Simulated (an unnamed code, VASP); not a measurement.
# Cu32H (interstitial H in fcc Cu, hop from an octahedral to the next tetrahedral site): VASP beside the unnamed code, part 2 of 2

Wanted: the spread between two codes on one cell, functional and k mesh. Of the first pair: The structure shown is the start of the unnamed-code relaxation below; VASP solves that cell, so the two are compared at the walk's first step.

VASP 6.6.1 and the unnamed code.

So far. Step 3 (VASP: single point, PBE, start cell, pair 1): The run ends at a pressure of 1.65 GPa, with forces up to 0.49 eV/Å.

## (5) the unnamed code: relaxation, PBE

This run makes the geometry at which the two programs are then compared.

The structure compared here is the end of the unnamed-code relaxation.

This is the run of step 2 again, met here at its other cell.

## (6) VASP: single point, PBE, relaxed atoms in a fixed cell, pair 2

The same cell, functional, mesh and smearing now go to VASP, with its own data sets.

INCAR

```
SYSTEM = Cu32H
PREC = Accurate
ENCUT = 520
EDIFF = 1E-06
NELM = 120
ISMEAR = 1
SIGMA = 0.1
LREAL = Auto
ALGO = Normal
GGA = PE
NBANDS = 204
LASPH = .TRUE.
LORBIT = 11
LWAVE = .FALSE.
LCHARG = .FALSE.
ISIF = 2
GGA_COMPAT = .FALSE.
KPAR = 4
```

POSCAR

```
Cu32H
1.0
    7.2616590200      0.0000000000      0.0000000000
    0.0000000000      7.2616590200      0.0000000000
    0.0000000000      0.0000000000      7.2616590200
Cu H
32 1
Direct
    0.0002576251      0.0000000000      0.0000000000
    0.0011432730      0.2488567270      0.2488567270
    0.2500000000      0.0000000000      0.2497423749
    0.2500000000      0.2497423749      0.0000000000
    0.0008890702      0.0000000000      0.5000000000
    0.0011432730      0.2488567270      0.7511432730
    0.2500000000      0.0000000000      0.7502576251
    0.2500000000      0.2491109298      0.5000000000
    0.0008890702      0.5000000000      0.0000000000
    0.0011432730      0.7511432730      0.2488567270
    0.2500000000      0.5000000000      0.2491109298
    0.2500000000      0.7502576251      0.0000000000
    0.0052146548      0.5000000000      0.5000000000
    0.0011432730      0.7511432730      0.7511432730
    0.2500000000      0.5000000000      0.7508890702
    0.2500000000      0.7508890702      0.5000000000
    0.4997423749      0.0000000000      0.0000000000
    0.4988567270      0.2488567270      0.2488567270
    0.7500000000      0.0000000000      0.2491109298
    0.7500000000      0.2491109298      0.0000000000
    0.4991109298      0.0000000000      0.5000000000
    0.4988567270      0.2488567270      0.7511432730
    0.7500000000      0.0000000000      0.7508890702
    0.7500000000      0.2447853452      0.5000000000
    0.4991109298      0.5000000000      0.0000000000
    0.4988567270      0.7511432730      0.2488567270
    0.7500000000      0.5000000000      0.2447853452
    0.7500000000      0.7508890702      0.0000000000
    0.4947853452      0.5000000000      0.5000000000
    0.4988567270      0.7511432730      0.7511432730
    0.7500000000      0.5000000000      0.7552146548
    0.7500000000      0.7552146548      0.5000000000
    0.7500000000      0.5000000000      0.5000000000
```

KPOINTS

```
Automatic mesh
0
Gamma
4 4 4
0 0 0
```

The projector-augmented-wave data sets are Cu and H (PBE family, release 64).

The run is started by

```sh
$ mpirun -np 4 vasp_std
```

The log of the run:

```text
[... set-up lines as in an earlier step ...]
 entering main loop
       N       E                     dE             d eps       ncg     rms          rms(c)
DAV:   1     0.406612526206E+04    0.40661E+04   -0.13999E+05  4080   0.309E+03
DAV:   2     0.667799116483E+03   -0.33983E+04   -0.33086E+04  4080   0.697E+02
DAV:   3    -0.838230766566E+02   -0.75162E+03   -0.71163E+03  4080   0.319E+02
DAV:   4    -0.149494385010E+03   -0.65671E+02   -0.61384E+02  4364   0.124E+02
[...]
DAV:  17    -0.122243057531E+03    0.80089E-05   -0.50104E-05  4672   0.634E-02    0.766E-03
DAV:  18    -0.122243055329E+03    0.22029E-05   -0.10652E-05  4368   0.381E-02    0.159E-03
DAV:  19    -0.122243055126E+03    0.20210E-06   -0.17723E-06  2552   0.118E-02
   1 F= -.12224306E+03 E0= -.12224275E+03  d E =-.905085E-03
```

Parts of OUTCAR (step 6):

```text
  Total        3.5005430      3.5005430      3.5005430      0.0000000     -0.0000000      0.0000000
  in kB       14.6466548     14.6466548     14.6466548      0.0000000     -0.0000000      0.0000000
  external PRESSURE =      14.6466548 kB  Pullay stress =       0.0000000 kB

 POSITION                                       TOTAL-FORCE (eV/Angst)
 -----------------------------------------------------------------------------------
      0.00187      0.00000      0.00000         0.002109      0.000000     -0.000000
      0.00830      1.80711      1.80711        -0.001352      0.001352      0.001352
      1.81541      0.00000      1.81354        -0.000000      0.000000     -0.002109
      1.81541      1.81354      0.00000        -0.000000     -0.002109     -0.000000
      0.00646      0.00000      3.63083         0.001409      0.000000     -0.000000
      0.00830      1.80711      5.45455        -0.001352      0.001352     -0.001352
      1.81541      0.00000      5.44812        -0.000000      0.000000      0.002109
      1.81541      1.80896      3.63083        -0.000000     -0.001409     -0.000000
      0.00646      3.63083      0.00000         0.001409      0.000000     -0.000000
      0.00830      5.45455      1.80711        -0.001352     -0.001352      0.001352
      1.81541      3.63083      1.80896        -0.000000      0.000000     -0.001409
      1.81541      5.44812      0.00000        -0.000000      0.002109     -0.000000
      0.03787      3.63083      3.63083         0.020686      0.000000     -0.000000
      0.00830      5.45455      5.45455        -0.001352     -0.001352     -0.001352
[...]
-----------------------------------------------------------------------------------
    total drift:                                0.000000      0.000000     -0.000000

  FREE ENERGIE OF THE ION-ELECTRON SYSTEM (eV)
  ---------------------------------------------------
  free  energy   TOTEN  =      -122.2430551264 eV

  energy  without entropy=     -122.2421500411  energy(sigma->0) =     -122.24275343

[... 1 part as in an earlier step ...]

[... 2 further parts left out ...]
[key lines of the parts left out:]
E-fermi :   7.4867
```

The run ends at a pressure of 1.46 GPa, with forces up to 0.021 eV/Å.

## (7) Differences

What differs besides the data sets and the points named for the pairs above, as far as they apply: the data sets hold 609 valence electrons in the unnamed code (on its default PAW (the set named soft_2) files) and 353 in VASP. Total energies have different zeros and are not compared.

The largest component of a force difference here is 6 meV/Å.

## (8) Summary of results

```
r.m.s. force difference (single point, PBE, start cell, pair 1)                    : 2.3 meV/Å
r.m.s. force difference (single point, PBE, relaxed atoms in a fixed cell, pair 2) : 1.5 meV/Å
```

What this shows: The r.m.s. force difference is 2.3 meV/Å (single point, PBE, start cell, pair 1), within the 12 meV/Å picked in this series as the mark of a large difference. The data sets hold unlike numbers of valence electrons (609 in the unnamed code and 353 in VASP), so part of the differences may come from the potentials. How closely two codes agree says nothing of how well the functional describes the real material.

[Lines on the potential files, build, host, timing and source positions are cut from VASP's logs without a mark.]

[Logs are printed without paths, hosts, clocks, repeated set-up lines and the standing remarks that a program may print on its own settings, such as how far it seeks lower states.]

[Hosts, paths, dates, database ids (printed as entryN), source tags and the programs' standing remarks are cut or masked in the printed files.]

[VASP runs that did not converge can be left out without a line of their own.]
